### Structure and measured peaks

In 2H-MoTe₂ each Mo atom sits in a trigonal prism of six Te atoms. Strong Mo–Te bonds hold each Te–Mo–Te layer together, while only van der Waals forces join one layer to the next. The optical modes therefore belong chiefly to the single layer, and stacking splits each into a narrow group.

The peaks come from "Enhanced Sensitivity of MoTe2 Chemical Sensor through Light Illumination" (2017, doi:10.3390/mi8050155), where exfoliated flakes served as ammonia sensors.

```
quantity, as the paper describes it  measured  unit  conditions  method                                 source
Raman mode: A1g, out-of-plane        170       cm⁻¹  –           Raman spectroscopy, 532 nm excitation  this paper
Raman mode: E1_2g, in-plane          231       cm⁻¹  –           Raman spectroscopy, 532 nm excitation  this paper
Raman mode: B1_2g, out-of-plane      287       cm⁻¹  –           Raman spectroscopy, 532 nm excitation  this paper
```

The paper takes these positions as the signature of the 2H phase, and the hexagonal symmetry in its electron micrograph supports that over distorted 1T′. The transistor flake was 3.4 nm thick, roughly five layers, though the spectrum may belong to another flake.

### Model and run

A free-standing four-layer slab replaces the flake on SiO₂. LDA is a cheap level that binds the layers without a dispersion term; it is expected to give a slightly small cell and slightly high frequencies. Cell relaxations with PBE and r2SCAN+rVV10 ran out of time, as did a first one with LDA. With PBE+D3(BJ) a first relaxation of the slab converged, as did those of the bulk crystal, but the slab's follow-up timed out and no phonons were run, so this page cannot compare functionals.

VASP 6.6.1 first relaxes the atoms in a fixed cell taken from an earlier relaxation (`ISIF = 2`), then displaces them by 0.015 Å in both directions (`IBRION = 6`, `NFREE = 2`) to obtain the force constants. The tight `EDIFF` keeps noise out of the forces.

Input file:

```
=== INCAR.step1 ===
SYSTEM = Te2Mo
PREC = Accurate
ENCUT = 600
EDIFF = 1E-8
ISMEAR = 0
SIGMA = 0.03
LREAL = .False.
LASPH = .True.
NELM = 80
ALGO = Fast
ISIF = 2
LWAVE = .False.
LCHARG = .False.
LATTICE_CONSTRAINTS = .TRUE. .TRUE. .FALSE.
KPAR = 8
IBRION = 2
NSW = 40
EDIFFG = -0.002
=== INCAR.step2 ===
SYSTEM = Te2Mo
PREC = Accurate
ENCUT = 600
EDIFF = 1E-8
ISMEAR = 0
SIGMA = 0.03
LREAL = .False.
LASPH = .True.
NELM = 80
ALGO = Fast
ISIF = 2
LWAVE = .False.
LCHARG = .False.
LATTICE_CONSTRAINTS = .TRUE. .TRUE. .FALSE.
KPAR = 8
IBRION = 6
NFREE = 2
POTIM = 0.015
NSW = 1
=== KPOINTS ===
Automatic mesh
0
Gamma
  12 12 1
  0 0 0
=== POSCAR at the start ===
Te2Mo
1.0
    3.4725764038      0.0000000000      0.0000000000
   -1.7362882019      3.0073393865      0.0000000000
    0.0000000000      0.0000000000     42.5655888000
  Te              Mo
     8     4
Direct
     0.3333333300000021    0.6666666699999979    0.2148011288685269
     0.3333333300000021    0.6666666699999979    0.2993063787998316
     0.6666666699999979    0.3333333300000021    0.3766941349677196
     0.6666666699999979    0.3333333300000021    0.4612929171197179
     0.3333333300000021    0.6666666699999979    0.5387070828802821
     0.3333333300000021    0.6666666699999979    0.6233058650322804
     0.6666666699999979    0.3333333300000021    0.7006936212001684
     0.6666666699999979    0.3333333300000021    0.7851988711314731
     0.6666666699999979    0.3333333300000021    0.2569828886447338
     0.3333333300000021    0.6666666699999979    0.4189930629158366
     0.6666666699999979    0.3333333300000021    0.5810069370841634
     0.3333333300000021    0.6666666699999979    0.7430171113552662
=== PAW datasets ===
Te Mo_sv (LDA set)
[the cell comes from an earlier relaxation]
```

Run as:

```
cp INCAR.step1 INCAR
mpirun -np 8 vasp_std > vasp.out
cp CONTCAR POSCAR
cp INCAR.step2 INCAR
mpirun -np 8 vasp_std > vasp.out
```

What it prints ([...] marks what is left out):

```
--- OSZICAR ---
[last line of the first step]
  17 F= -.82370152E+02 E0= -.82370152E+02  d E =-.207407E-05
--- OUTCAR ---
 Subroutine INISYM returns: Found 12 space group operations
 Found     19 irreducible k-points:
[...]
   1 f  =    8.920363 THz    56.048293 2PiTHz  297.551278 cm-1    36.891640 meV
   2 f  =    8.913604 THz    56.005825 2PiTHz  297.325824 cm-1    36.863687 meV
   3 f  =    8.864681 THz    55.698434 2PiTHz  295.693934 cm-1    36.661359 meV
   4 f  =    8.833619 THz    55.503268 2PiTHz  294.657827 cm-1    36.532898 meV
   5 f  =    7.193184 THz    45.196111 2PiTHz  239.938805 cm-1    29.748607 meV
   6 f  =    7.193184 THz    45.196111 2PiTHz  239.938805 cm-1    29.748607 meV
   7 f  =    7.193096 THz    45.195554 2PiTHz  239.935848 cm-1    29.748240 meV
   8 f  =    7.193096 THz    45.195553 2PiTHz  239.935847 cm-1    29.748240 meV
   9 f  =    7.158710 THz    44.979504 2PiTHz  238.788878 cm-1    29.606034 meV
  10 f  =    7.158710 THz    44.979504 2PiTHz  238.788878 cm-1    29.606034 meV
  11 f  =    7.157732 THz    44.973354 2PiTHz  238.756224 cm-1    29.601986 meV
  12 f  =    7.157732 THz    44.973354 2PiTHz  238.756224 cm-1    29.601986 meV
  13 f  =    5.319995 THz    33.426514 2PiTHz  177.455931 cm-1    22.001721 meV
  14 f  =    5.295013 THz    33.269551 2PiTHz  176.622638 cm-1    21.898406 meV
  15 f  =    5.260283 THz    33.051335 2PiTHz  175.464163 cm-1    21.754774 meV
  16 f  =    5.234915 THz    32.891944 2PiTHz  174.617982 cm-1    21.649861 meV
  17 f  =    3.619100 THz    22.739476 2PiTHz  120.720185 cm-1    14.967389 meV
  18 f  =    3.619100 THz    22.739476 2PiTHz  120.720184 cm-1    14.967389 meV
  19 f  =    3.602411 THz    22.634613 2PiTHz  120.163484 cm-1    14.898366 meV
  20 f  =    3.602411 THz    22.634613 2PiTHz  120.163484 cm-1    14.898366 meV
  21 f  =    3.580075 THz    22.494272 2PiTHz  119.418432 cm-1    14.805992 meV
  22 f  =    3.580075 THz    22.494272 2PiTHz  119.418432 cm-1    14.805992 meV
  23 f  =    3.563888 THz    22.392569 2PiTHz  118.878508 cm-1    14.739050 meV
  24 f  =    3.563888 THz    22.392569 2PiTHz  118.878508 cm-1    14.739050 meV
  25 f  =    1.074460 THz     6.751031 2PiTHz   35.840124 cm-1     4.443607 meV
  26 f  =    0.832802 THz     5.232652 2PiTHz   27.779297 cm-1     3.444192 meV
  27 f  =    0.789582 THz     4.961090 2PiTHz   26.337622 cm-1     3.265447 meV
  28 f  =    0.789582 THz     4.961090 2PiTHz   26.337622 cm-1     3.265447 meV
  29 f  =    0.604567 THz     3.798608 2PiTHz   20.166192 cm-1     2.500288 meV
  30 f  =    0.604567 THz     3.798608 2PiTHz   20.166192 cm-1     2.500288 meV
  31 f  =    0.441959 THz     2.776910 2PiTHz   14.742164 cm-1     1.827795 meV
  32 f  =    0.322032 THz     2.023390 2PiTHz   10.741848 cm-1     1.331819 meV
  33 f  =    0.322032 THz     2.023390 2PiTHz   10.741848 cm-1     1.331819 meV
  34 f/i=    0.000700 THz     0.004396 2PiTHz    0.023337 cm-1     0.002893 meV
  35 f/i=    0.000700 THz     0.004396 2PiTHz    0.023337 cm-1     0.002893 meV
  36 f/i=    0.006454 THz     0.040551 2PiTHz    0.215281 cm-1     0.026691 meV
```

It took 87 min of wall time (12 h of CPU time) on 8 MPI ranks of AMD EPYC 9R45 96, shared host; peak memory 2.8 GiB.

The relaxation stopped after 17 of the 40 allowed steps. Frequencies are read in the cm-1 column: line 13 for A1g, lines 7 and 8 for the in-plane Eg pair (lines 5 and 6 are its Raman-inactive Eu neighbour), line 1 for the B2g-derived mode. The last three lines are the acoustic modes, within 0.3 cm⁻¹ of zero, and nothing else is imaginary.

### Comparison

```
quantity                                unit  measured  LDA: value, miss
A1g, out-of-plane                       cm⁻¹  170       177.5, +7.5 (+4.4 %)
E2g1 (Eg in the slab)                   cm⁻¹  231       239.9, +8.9 (+3.9 %)
B2g1 (A1g in the slab)                  cm⁻¹  287       297.6, +10.6 (+3.7 %)
CPU time of the runs behind the values  min             700 (EPYC 9R45)
```

All three frequencies are too high by about 4 %. The choice of level within each group is not to blame: even the lowest members lie 4.6, 7.8 and 7.7 cm⁻¹ above the measured peaks.

The cell is a likelier cause, at least in part. Its in-plane constant is 3.473 Å, against 3.52 Å recalled for the bulk crystal at room temperature, so the area is nearly 3 % too small. A Grüneisen parameter of 1, probably a generous value for in-plane strain in such layers, would turn this into a rise of a similar percentage and still leave part of the miss. In-plane compression should, however, act most directly on the in-plane mode, whereas A1g misses by at least as large a fraction, so the cell is unlikely to be the whole cause; LDA's force constants may contribute on their own as well. The order of the three relative misses means little, since the peaks are printed to whole cm⁻¹ without an error. The harmonic run also omits temperature; beyond the expansion already contained in the recalled cell, anharmonicity probably lowers the real modes a little further. A calibration offset or laser heating remains conjecture, though from memory other reports on few-layer flakes put all three peaks a few cm⁻¹ higher, which would remove part of each miss. Repeating the phonons at 3.52 Å would show how much the cell explains.

### Physical reading

The spacings between the peaks fare better than their positions. From A1g to the in-plane mode the measured step is 61 cm⁻¹ and the computed one about 62; from there to the highest mode they are 56 and about 58. This fits the assignment, in which Te atoms alone move in the lowest of the three, while Mo moves against Te in the other two.

The in-plane group consists of two near-coincident sets about 1 cm⁻¹ apart. This suggests that outer and inner layers vibrate almost independently, so the bulk picture of neighbouring layers moving in opposition fits the slab only loosely.

The peak at 287 cm⁻¹ says more about thickness by its presence than by its position. The mode is Raman-inactive in the bulk and becomes allowed in a stack of a few layers, yet its whole computed group spans only 2.9 cm⁻¹, far less than the error of the calculation.
